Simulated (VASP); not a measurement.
# MgPb2WO6 (I4mm) in VASP: single point with PBEsol

Aim: the single point of MgPb2WO6 with PBEsol.

Program: VASP 6.6.1. These are calculated values, not measurements. Logs are shortened: lines on timing, memory, paths and dates and some standing lists are left out, and cuts for length are marked.

## Step 1: The cell of the first run

It takes space group I4mm (No. 107, tetragonal). Conventional cell: a = 5.623 Å, b = 5.623 Å, c = 8.036 Å, α = 90.00°, β = 90.00°, γ = 90.00°. Mg (site symmetry 4mm) has 6 O at 2.02 to 2.18 Å within 2.7 Å. Pb (site symmetry 2mm) has 12 O at 2.60 to 3.07 Å and 2 W at 3.33 Å and 2 Mg at 3.35 Å within 3.4 Å. Within 2.5 Å of W (site symmetry 4mm) lie 6 O at 1.89 to 1.95 Å. Within 2.5 Å of O (site symmetry 4mm) lie 1 W at 1.89 Å and 1 Mg at 2.18 Å. Within 3.1 Å of O (site symmetry m) lie 1 W at 1.92 Å and 1 Mg at 2.06 Å and 4 Pb at 2.60 to 3.07 Å and 8 O at 2.67 to 2.99 Å. Within 2.7 Å of O (site symmetry 4mm) lie 1 W at 1.95 Å and 1 Mg at 2.02 Å and 4 O at 2.67 Å.

## Step 2: Single point, PBEsol (atoms displaced along a vibrational mode, then relaxed in part)

INCAR reads:

```
SYSTEM = MgPb2WO6
ALGO = Normal ; EDIFF = 1E-6
ENCUT = 600 ; GGA = PS
GGA_COMPAT = .False. ; ISIF = 2
ISMEAR = 0 ; LASPH = .True.
LCHARG = .False. ; LREAL = .False.
LWAVE = .False. ; NBANDS = 51
NELM = 120 ; PREC = Accurate
SIGMA = 0.05
```

KPOINTS reads:

```
k-points
0
Gamma
  6 6 6
  0 0 0
```

POSCAR reads:

```
MgPb2WO6
1.0
    0.0000000000      4.0181130214      3.9760332982
    3.9760332982      0.0000000000      3.9760332982
    3.9760332982      4.0181130214      0.0000000000
Mg Pb W O
1 2 1 6
Direct
    0.5042741137      0.4957258863      0.5042741137
    0.7316450233      0.7683549767      0.7316450233
    0.2316450233      0.2683549767      0.2316450233
    0.0101833580     -0.0101833580      0.0101833580
    0.7755819169      0.2244180831      0.7755819169
    0.2646770127      0.2187560154      0.7812439846
    0.7812439846      0.7353229873      0.2646770127
    0.7812439846      0.2187560154      0.2646770127
    0.2533669928      0.7466330072      0.2533669928
    0.2646770127      0.7353229873      0.7812439846
```

Potentials or basis: VASP PAW PBE potentials, release 64 (Mg, Pb_d, W_sv, O).

On the command line:

```
> cat potpaw_PBE.64/Mg/POTCAR potpaw_PBE.64/Pb_d/POTCAR potpaw_PBE.64/W_sv/POTCAR potpaw_PBE.64/O/POTCAR > POTCAR
> mpirun -np 1 vasp_std > vasp.out
```

OUTCAR:

```text
SYSTEM = MgPb2WO6
   EDIFF = 1E-6
   ENCUT = 600
   GGA = PS
   ISIF = 2
   ISMEAR = 0
   LASPH = .True.
   LREAL = .False.
   NELM = 120
   PREC = Accurate

 ion  position               nearest neighbor table
   1  0.504  0.496  0.504-   9 2.02   7 2.06   8 2.06   6 2.06  10 2.06   5 2.18   3 3.35   3 3.35
                             2 3.35   2 3.35   3 3.56   2 3.56   3 3.56   2 3.56
   2  0.732  0.768  0.732-   6 2.60   7 2.60   8 2.60  10 2.60   9 2.82   9 2.82   5 2.83   5 2.83
                             4 3.33   4 3.33   1 3.35   1 3.35   1 3.56   1 3.56   4 3.59   4 3.59
   3  0.232  0.268  0.232-   6 2.60   7 2.60   8 2.60  10 2.60   9 2.82   9 2.82   5 2.83   5 2.83
                             4 3.33   4 3.33   1 3.35   1 3.35   1 3.56   1 3.56   4 3.59   4 3.59
   4  0.010  0.990  0.010-   5 1.89   6 1.92   7 1.92   8 1.92  10 1.92   9 1.95   2 3.33   2 3.33
                             3 3.33   3 3.33   2 3.59   3 3.59   2 3.59   3 3.59
   5  0.776  0.224  0.776-   4 1.89   1 2.18   2 2.83   3 2.83   3 2.83   2 2.83
   6  0.265  0.219  0.781-   4 1.92   1 2.06   3 2.60   2 2.60
   7  0.781  0.735  0.265-   4 1.92   1 2.06   3 2.60   2 2.60
   8  0.781  0.219  0.265-   4 1.92   1 2.06   3 2.60   2 2.60
   9  0.253  0.747  0.253-   4 1.95   1 2.02   3 2.82   3 2.82   2 2.82   2 2.82
  10  0.265  0.735  0.781-   4 1.92   1 2.06   3 2.60   2 2.60

  LATTYP: Found a body centered tetragonal cell.
 ALAT       =     5.6229602148
 C/A-ratio  =     1.4291806692

  Lattice vectors:

 A1 = (   0.0000000000,  -4.0181130214,   3.9760332982)
 A2 = (   0.0000000000,  -4.0181130214,  -3.9760332982)
 A3 = (   3.9760332982,   4.0181130214,   0.0000000000)

Analysis of symmetry for initial positions (statically):
=====================================================================
 Subroutine PRICEL returns:
 Original cell was already a primitive cell.

 Routine SETGRP: Setting up the symmetry group for a
 body centered tetragonal supercell.

 Subroutine GETGRP returns: Found  8 space group operations
 (whereof  8 operations were pure point group operations)
 out of a pool of 16 trial point group operations.

The static configuration has the point symmetry C_4v.

Analysis of symmetry for dynamics (positions and initial velocities):
=====================================================================
 Subroutine PRICEL returns:
 Original cell was already a primitive cell.

 Routine SETGRP: Setting up the symmetry group for a
 body centered tetragonal supercell.

 Subroutine GETGRP returns: Found  8 space group operations
 (whereof  8 operations were pure point group operations)
 out of a pool of 16 trial point group operations.

The dynamic configuration has the point symmetry C_4v.

 Subroutine INISYM returns: Found  8 space group operations
 (whereof  8 operations are pure point group operations),
 and found     1 'primitive' translations

----------------------------------------------------------------------------------------

                                     Primitive cell

  volume of cell :     127.0434

  direct lattice vectors                    reciprocal lattice vectors
     0.000000000  4.018113021  3.976033298    -0.125753474  0.124436520  0.125753474
     3.976033298  0.000000000  3.976033298     0.125753474 -0.124436520  0.125753474
     3.976033298  4.018113021  0.000000000     0.125753474  0.124436520 -0.125753474

  length of vectors
     5.652793384  5.622960215  5.652793384     0.217053726  0.217053726  0.217053726

  position of ions in fractional coordinates (direct lattice)
     0.504274114  0.495725886  0.504274114
     0.731645023  0.768354977  0.731645023
     0.231645023  0.268354977  0.231645023
     0.010183358  0.989816642  0.010183358
     0.775581917  0.224418083  0.775581917
     0.264677013  0.218756015  0.781243985
     0.781243985  0.735322987  0.264677013
     0.781243985  0.218756015  0.264677013
     0.253366993  0.746633007  0.253366993
     0.264677013  0.735322987  0.781243985

  ion indices of the primitive-cell ions
   primitive index   ion index
                 1           1
                 2           2
                 3           3
                 4           4
                 5           5
                 6           6
                 7           7
                 8           8
                 9           9
                10          10

----------------------------------------------------------------------------------------

 KPOINTS: k-points

Automatic generation of k-mesh.
 Grid dimensions read from file:
 generate k-points for:    6    6    6

 Generating k-lattice:

  Cartesian coordinates                     Fractional coordinates (reciprocal lattice)
    -0.020958912  0.020739420  0.020958912     0.166666667  0.000000000  0.000000000
     0.020958912 -0.020739420  0.020958912     0.000000000  0.166666667  0.000000000
     0.020958912  0.020739420 -0.020958912     0.000000000  0.000000000  0.166666667

  Length of vectors
     0.036175621  0.036175621  0.036175621

  Shift w.r.t. Gamma in fractional coordinates (k-lattice)
     0.000000000  0.000000000  0.000000000

 Subroutine IBZKPT returns following result:
 ===========================================

 Found     30 irreducible k-points:

 Following reciprocal coordinates:
            Coordinates               Weight
  0.000000  0.000000  0.000000      1.000000
  0.166667  0.000000  0.000000      8.000000
  0.333333  0.000000 -0.000000      8.000000
  0.500000  0.000000  0.000000      4.000000
  0.166667  0.166667  0.000000      4.000000
  0.333333  0.166667 -0.000000     16.000000
[... 16 lines left out ...]
  0.333333 -0.333333  0.166667     16.000000
  0.500000 -0.333333  0.166667      4.000000
 [... further k-points ...]
   k-points           NKPTS =     30   k-points in BZ     NKDIM =     30   number of bands    NBANDS=     51
   number of dos      NEDOS =    301   number of ions     NIONS =     10
   total plane-waves  NPLWV = 110592
   dimension x,y,z NGX =    48 NGY =   48 NGZ =   48
   dimension x,y,z NGXF=    96 NGYF=   96 NGZF=   96
   ions per type =               1   2   1   6
   NGX,Y,Z   is equivalent  to a cutoff of  14.12, 14.19, 14.12 a.u.
   NGXF,Y,Z  is equivalent  to a cutoff of  28.23, 28.38, 28.23 a.u.
 SYSTEM =  MgPb2WO6
   PREC   = accura    normal or accurate (medium, high low for compatibility)
   ISTART =      0    job   : 0-new  1-cont  2-samecut
   ICHARG =      2    charge: 1-file 2-atom 10-const
   ISPIN  =      1    spin polarized calculation?
   LNONCOLLINEAR =      F non collinear calculations
   LSORBIT =      F    spin-orbit coupling
   LASPH  =      T    aspherical Exc in radial PAW
   ENCUT  =  600.0 eV  44.10 Ry    6.64 a.u.  11.29 11.23 11.29*2*pi/ulx,y,z
   NELM   =    120;   NELMIN=  2; NELMDL= -5     # of ELM steps
   EDIFF  = 0.1E-05   stopping-criterion for ELM
   LREAL  =      F    real-space projection
   EDIFFG = 0.1E-04   stopping-criterion for IOM
   NSW    =      0    number of steps for IOM
   IBRION =     -1    ionic relax: 0-MD 1-quasi-New 2-CG
   NFREE  =      0    steps in history (QN), initial steepest desc. (CG)
   ISIF   =      2    stress and relaxation
   ISYM   =      2    0-nonsym 1-usesym 2-fastsym
   POTIM  = 0.5000    time-step for ionic-motion
   TEBEG  =    0.0;   TEEND  =   0.0 temperature during run
   PSTRESS=    0.0 pullay stress
   NELECT =      80.0000    total number of electrons
   NUPDOWN=      -1.0000    fix difference up-down
   EMIN   =  10.00;   EMAX   =-10.00  energy-range for DOS
   EFERMI =   0.00;   METHOD = LEGACY
   ISMEAR =     0;   SIGMA  =   0.05  broadening in eV -4-tet -1-fermi 0-gaus
   EFERMI_NEDOS =   21; number of points for ismear=-14 and -15
   IALGO  =     38    algorithm
   IMIX   =      4    mixing-type and parameters
     AMIX     =   0.40;   BMIX     =  1.00
     AMIX_MAG =   1.60;   BMIX_MAG =  1.00
  volume/ion in A,a.u.               =      12.70        85.73
  Fermi-wavevector in a.u.,A,eV,Ry     =   1.403204  2.651671 26.789614  1.968981
  Thomas-Fermi vector in A             =   2.525889
   LORBIT       =      0    0 simple, 1 ext, 2 COOP (PROOUT), +10 PAW based schemes
   GGA     = PS    functional components
   LHFCALC =     F    Hartree Fock is set to
   AEXX    =    0.0000 exact exchange contribution
   IVDW    =     0    specifies the selected vdW correction
   LEPSILON=     F    determine dielectric tensor
   LRPA    =     F    only Hartree local field effects (RPA)
 non-spin polarized calculation
 Gauss-broadening in eV      SIGMA  =   0.05
  energy-cutoff  :      600.00
  volume of cell :      127.04
 maximum number of plane-waves:      4281
 NGX is ok and might be reduce to    48
   NGX = 23   NGY = 23   NGZ = 23

 number of electron      79.9999999 magnetization

 Free energy of the ion-electron system (eV)
  ---------------------------------------------------
  ext. energy  EPLUGINS =         0.00000000
  ---------------------------------------------------
  free energy    TOTEN  =       -74.25030538 eV

  energy without entropy =      -74.25030538  energy(sigma->0) =      -74.25030538

 E-fermi :   5.6912     XC(G=0): -11.5092

 val. band max:        5.2855255878   @ k =   0.5000   0.5000   0.0000
 cond. band min:       7.5775997356   @ k =   0.0000   0.0000   0.0000
 fundamental gap:      2.2920741478
 Fermi energy:         5.6912479184

 k-point     1 :       0.0000    0.0000    0.0000
  band No.  band energies     occupation
      1     -69.3307      2.00000
      2     -33.5959      2.00000
      3     -33.5959      2.00000
      4     -33.5668      2.00000
      5     -12.8661      2.00000
      6     -11.7913      2.00000
[... 43 lines left out ...]
     50      14.1367      0.00000
     51      14.3507      0.00000
[... 1240 lines left out ...]
     50      12.6954      0.00000
     51      14.0657      0.00000

 [... further k-points ...]

------------------------ aborting loop because EDIFF is reached ----------------------------------------

  FORCE on cell =-STRESS in cart. coord.  units (eV):
  Direction    XX          YY          ZZ          XY          YZ          ZX
  --------------------------------------------------------------------------------------
  -------------------------------------------------------------------------------------
  Total        0.4318600      0.4712395      0.4318600      0.0000000      0.0000000      0.0000000
  in kB        5.4462983      5.9429230      5.4462983      0.0000000      0.0000000      0.0000000
  external PRESSURE =       5.6118399 kB  Pullay stress =       0.0000000 kB

 VOLUME and BASIS-vectors are now :
 -----------------------------------------------------------------------------
  energy-cutoff  :      600.00
  volume of cell :      127.04
      direct lattice vectors                 reciprocal lattice vectors
     0.000000000  4.018113021  3.976033298    -0.125753474  0.124436520  0.125753474
     3.976033298  0.000000000  3.976033298     0.125753474 -0.124436520  0.125753474
     3.976033298  4.018113021  0.000000000     0.125753474  0.124436520 -0.125753474

 POSITION                                       TOTAL-FORCE (eV/Angst)
 -----------------------------------------------------------------------------------
      3.97603      4.05246      3.97603        -0.000000      0.006372      0.000000
      5.96405      5.87966      5.96405        -0.000000      0.013214      0.000000
      1.98802      1.86155      1.98802        -0.000000      0.013214     -0.000000
      3.97603      0.08184      3.97603        -0.000000      0.051537      0.000000
      3.97603      6.23275      3.97603        -0.000000     -0.238969      0.000000
      3.97603      4.20263      1.92215        -0.000000     -0.000850      0.190123
      3.97603      4.20263      6.02992        -0.000000     -0.000850     -0.190123
      1.92215      4.20263      3.97603         0.190123     -0.000850      0.000000
      3.97603      2.03611      3.97603        -0.000000      0.158031      0.000000
      6.02992      4.20263      3.97603        -0.190123     -0.000850      0.000000
 -----------------------------------------------------------------------------------
    total drift:                                0.000001     -0.000551      0.000001

  FREE ENERGIE OF THE ION-ELECTRON SYSTEM (eV)
  ---------------------------------------------------
  free  energy   TOTEN  =       -74.2503053800 eV

  energy  without entropy=      -74.2503053800  energy(sigma->0) =      -74.25030538
```

It took 5.1 min on 1 thread of Intel Xeon 8481C, shared host; peak memory 0.46 GiB.

What came out:

```yaml
Free_energy: -74.2503 eV
Pressure: 0.6 GPa
Largest_force: 0.239 eV/Å
Band_gap_on_the_k_mesh: 2.29 eV (least direct gap 2.53 eV)
```

Forces in eV/Å, atoms in the order of the input:
```
Mg   0.000  0.006  0.000
Pb   0.000  0.013  0.000
Pb   0.000  0.013  0.000
W    0.000  0.052  0.000
O    0.000 -0.239  0.000
O    0.000 -0.001  0.190
O    0.000 -0.001 -0.190
O    0.190 -0.001  0.000
O    0.000  0.158  0.000
O   -0.190 -0.001  0.000
```

Caveat: the cell differs from its parent crystal (atoms displaced along a vibrational mode, then relaxed in part); the PAW data sets were made with another functional, which shifts forces and pressure a little; spin-orbit coupling is left out, which moves the levels of the heavy elements. A k mesh can miss the band edges.
